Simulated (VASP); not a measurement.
# YbSn3 (Pm-3m) in VASP: single point with LDA

Aim: the single point of YbSn3 with LDA.

All numbers are computed with VASP 6.6.1; they aren't measurements. Logs are shortened: lines on timing, memory, paths and dates and some standing lists are left out, and cuts for length are marked.

## Step 1: The cell of the first run

The structure is cubic, space group Pm-3m (No. 221). The conventional cell has a = 4.634 Å, b = 4.634 Å, c = 4.634 Å, α = 90.00°, β = 90.00°, γ = 90.00°. Within 4.3 Å of Sn (site symmetry 4/mmm) lie 8 Sn at 3.28 Å and 4 Yb at 3.28 Å. Within 4.3 Å of Yb (site symmetry m-3m) lie 12 Sn at 3.28 Å.

## Step 2: Single point, LDA

Contents of POSCAR:

```
YbSn3
1.0
    4.6340764800      0.0000000000      0.0000000000
    0.0000000000      4.6340764800      0.0000000000
    0.0000000000      0.0000000000      4.6340764800
Sn Yb
3 1
Direct
    0.0000000000      0.5000000000      0.5000000000
    0.5000000000      0.0000000000      0.5000000000
    0.5000000000      0.5000000000      0.0000000000
    0.0000000000      0.0000000000      0.0000000000
```

Contents of INCAR.step1:

```
SYSTEM = YbSn3
PREC = Accurate
ENCUT = 520
EDIFF = 1E-6
ISMEAR = -5
SIGMA = 0.1
LREAL = .FALSE.
LASPH = .TRUE.
NELM = 200
ALGO = Normal
ISIF = 2
LWAVE = .FALSE.
LCHARG = .TRUE.
LMAXMIX = 6
GGA = CA
NBANDS = 41
GGA_COMPAT = .FALSE.
NEDOS = 2001
LORBIT = 11
```

Contents of KPOINTS.step1:

```
regular mesh
0
G
  5 5 5
  0 0 0
```

Contents of INCAR.step2:

```
SYSTEM = YbSn3
PREC = Accurate
ENCUT = 520
EDIFF = 1E-6
ISMEAR = -5
SIGMA = 0.1
LREAL = .FALSE.
LASPH = .TRUE.
NELM = 200
ALGO = Normal
ISIF = 2
LWAVE = .FALSE.
LCHARG = .FALSE.
LMAXMIX = 6
GGA = CA
LORBIT = 11
NBANDS = 41
NEDOS = 2001
ICHARG = 11
GGA_COMPAT = .FALSE.
```

Contents of KPOINTS.step2:

```
regular mesh
0
G
  8 8 8
  0 0 0
```

Potentials or basis: VASP PAW PBE potentials, release 64 (Sn_d, Yb).

On the command line:

```bash
> cat potpaw_PBE.64/Sn_d/POTCAR potpaw_PBE.64/Yb/POTCAR > POTCAR
> cp INCAR.step1 INCAR
> cp KPOINTS.step1 KPOINTS
> mpirun -np 1 vasp_std > vasp.out
> cp INCAR.step2 INCAR
> cp KPOINTS.step2 KPOINTS
> mpirun -np 1 vasp_std > vasp.out
```

OUTCAR:

```text
SYSTEM = YbSn3
   PREC = Accurate
   ENCUT = 520
   EDIFF = 1E-6
   ISMEAR = -5
   LREAL = .FALSE.
   LASPH = .TRUE.
   NELM = 200
   ISIF = 2
   GGA = CA
   LORBIT = 11
   ICHARG = 11

 ion  position               nearest neighbor table
   1  0.000  0.500  0.500-   2 3.28   3 3.28   4 3.28   3 3.28   4 3.28   2 3.28   4 3.28   4 3.28
                             2 3.28   3 3.28   3 3.28   2 3.28
   2  0.500  0.000  0.500-   1 3.28   3 3.28   4 3.28   3 3.28   4 3.28   1 3.28   3 3.28   3 3.28
                             1 3.28   4 3.28   4 3.28   1 3.28
   3  0.500  0.500  0.000-   1 3.28   2 3.28   4 3.28   1 3.28   2 3.28   2 3.28   4 3.28   2 3.28
                             1 3.28   4 3.28   1 3.28   4 3.28
   4  0.000  0.000  0.000-   1 3.28   2 3.28   3 3.28   1 3.28   2 3.28   1 3.28   3 3.28   1 3.28
                             2 3.28   3 3.28   2 3.28   3 3.28

  LATTYP: Found a simple cubic cell.
 ALAT       =     4.6340764800

  Lattice vectors:

 A1 = (   4.6340764800,   0.0000000000,   0.0000000000)
 A2 = (   0.0000000000,   4.6340764800,   0.0000000000)
 A3 = (   0.0000000000,   0.0000000000,   4.6340764800)

Analysis of symmetry for initial positions (statically):
=====================================================================
 Subroutine PRICEL returns:
 Original cell was already a primitive cell.

 Routine SETGRP: Setting up the symmetry group for a
 simple cubic supercell.

 Subroutine GETGRP returns: Found 48 space group operations
 (whereof 48 operations were pure point group operations)
 out of a pool of 48 trial point group operations.

The static configuration has the point symmetry O_h .

Analysis of symmetry for dynamics (positions and initial velocities):
=====================================================================
 Subroutine PRICEL returns:
 Original cell was already a primitive cell.

 Routine SETGRP: Setting up the symmetry group for a
 simple cubic supercell.

 Subroutine GETGRP returns: Found 48 space group operations
 (whereof 48 operations were pure point group operations)
 out of a pool of 48 trial point group operations.

The dynamic configuration has the point symmetry O_h .

 Subroutine INISYM returns: Found 48 space group operations
 (whereof 48 operations are pure point group operations),
 and found     1 'primitive' translations

----------------------------------------------------------------------------------------

                                     Primitive cell

  volume of cell :      99.5152

[... 105 lines left out ...]
   NELECT =      66.0000    total number of electrons
   NUPDOWN=      -1.0000    fix difference up-down
   EMIN   =  10.00;   EMAX   =-10.00  energy-range for DOS
   EFERMI =   0.00;   METHOD = LEGACY
   ISMEAR =    -5;   SIGMA  =   0.10  broadening in eV -4-tet -1-fermi 0-gaus
   EFERMI_NEDOS =   21; number of points for ismear=-14 and -15
   IALGO  =     38    algorithm
   IMIX   =      4    mixing-type and parameters
     AMIX     =   0.40;   BMIX     =  1.00
     AMIX_MAG =   1.60;   BMIX_MAG =  1.00
  volume/ion in A,a.u.               =      24.88       167.89
  Fermi-wavevector in a.u.,A,eV,Ry     =   1.427665  2.697895 27.731762  2.038227
  Thomas-Fermi vector in A             =   2.547810
   LORBIT       =     11    0 simple, 1 ext, 2 COOP (PROOUT), +10 PAW based schemes
   GGA     = CA    functional components
   LHFCALC =     F    Hartree Fock is set to
   AEXX    =    0.0000 exact exchange contribution
   IVDW    =     0    specifies the selected vdW correction
   LEPSILON=     F    determine dielectric tensor
   LRPA    =     F    only Hartree local field effects (RPA)
 non-spin polarized calculation
 Fermi weights with tetrahedron method with Bloechl corrections
  energy-cutoff  :      520.00
  volume of cell :       99.52
 maximum number of plane-waves:      2721
 NGX is ok and might be reduce to    36

 number of electron      65.9999960 magnetization

 Free energy of the ion-electron system (eV)
  ---------------------------------------------------
  ext. energy  EPLUGINS =         0.00000000
  ---------------------------------------------------
  free energy    TOTEN  =       -19.80898196 eV

  energy without entropy =      -19.80898196  energy(sigma->0) =      -19.80898196

 E-fermi :   7.3898     XC(G=0): -11.1575

 val. band max:        7.4521899387   @ k =   0.1250   0.1250   0.1250
 cond. band min:       7.1356250901   @ k =   0.2500   0.1250   0.1250
 fundamental gap:     -0.3165648486
 Fermi energy:         7.3898088390

 k-point     1 :       0.0000    0.0000    0.0000
  band No.  band energies     occupation
      1     -44.0977      2.00000
      2     -16.6275      2.00000
      3     -16.6275      2.00000
      4     -16.6275      2.00000
      5     -14.0535      2.00000
      6     -14.0535      2.00000
[... 1045 lines left out ...]
     40      11.8429      0.00000
     41      12.6382      0.00000

 [... further k-points ...]

------------------------ aborting loop because EDIFF is reached ----------------------------------------

  FORCE on cell =-STRESS in cart. coord.  units (eV):
  Direction    XX          YY          ZZ          XY          YZ          ZX
  --------------------------------------------------------------------------------------
  -------------------------------------------------------------------------------------
  Total      -11.9760421    -11.9760421    -11.9760421      0.0000000      0.0000000      0.0000000
  in kB     -192.8121088   -192.8121088   -192.8121088      0.0000000      0.0000000      0.0000000
  external PRESSURE =    -192.8121088 kB  Pullay stress =       0.0000000 kB

 VOLUME and BASIS-vectors are now :
 -----------------------------------------------------------------------------
  energy-cutoff  :      520.00
  volume of cell :       99.52
      direct lattice vectors                 reciprocal lattice vectors
     4.634076480  0.000000000  0.000000000     0.215792727  0.000000000  0.000000000
     0.000000000  4.634076480  0.000000000     0.000000000  0.215792727  0.000000000
     0.000000000  0.000000000  4.634076480     0.000000000  0.000000000  0.215792727

 POSITION                                       TOTAL-FORCE (eV/Angst)
 -----------------------------------------------------------------------------------
      0.00000      2.31704      2.31704         0.000000      0.000000      0.000000
      2.31704      0.00000      2.31704         0.000000      0.000000      0.000000
      2.31704      2.31704      0.00000         0.000000      0.000000      0.000000
      0.00000      0.00000      0.00000         0.000000      0.000000      0.000000
 -----------------------------------------------------------------------------------
    total drift:                                0.000000      0.000000      0.000000

  FREE ENERGIE OF THE ION-ELECTRON SYSTEM (eV)
  ---------------------------------------------------
  free  energy   TOTEN  =       -19.8089819625 eV

  energy  without entropy=      -19.8089819625  energy(sigma->0) =      -19.80898196

 total charge

# of ion       s       p       d       f       tot
--------------------------------------------------
    1        1.239   1.059   9.983   0.000  12.280
    2        1.239   1.059   9.983   0.000  12.280
    3        1.239   1.059   9.983   0.000  12.280
    4        2.130   5.960   0.440  13.615  22.145
--------------------------------------------------
tot          5.846   9.137  30.387  13.615  58.985
```

OUTCAR.step1:

```text
SYSTEM = YbSn3
   PREC = Accurate
   ENCUT = 520
   EDIFF = 1E-6
   ISMEAR = -5
   LREAL = .FALSE.
   LASPH = .TRUE.
   NELM = 200
   ISIF = 2
   GGA = CA
[... 662 lines left out ...]
  FREE ENERGIE OF THE ION-ELECTRON SYSTEM (eV)
  ---------------------------------------------------
  free  energy   TOTEN  =       -19.6814732306 eV

  energy  without entropy=      -19.6814732306  energy(sigma->0) =      -19.68147323

 total charge

# of ion       s       p       d       f       tot
--------------------------------------------------
    1        1.232   1.068   9.984   0.000  12.284
    2        1.232   1.068   9.984   0.000  12.284
    3        1.232   1.068   9.984   0.000  12.284
    4        2.126   5.963   0.445  13.569  22.103
--------------------------------------------------
tot          5.822   9.168  30.397  13.569  58.956
```

Run time: 3.1 min. Hardware: 1 thread of Intel Xeon (Emerald Rapids), shared host; peak memory 0.26 GiB.

What came out:

```
Valence electrons inside the program's atomic spheres : Sn 12.28; Yb 22.14
```

Caveat: the PAW data sets were made with another functional, which shifts forces and pressure a little; spin-orbit coupling is left out, which moves the levels of the heavy elements; tetrahedron occupations give inexact forces and stress in metals. Spin polarisation is off, so any magnetic state and its effect on volume and gap are missing.
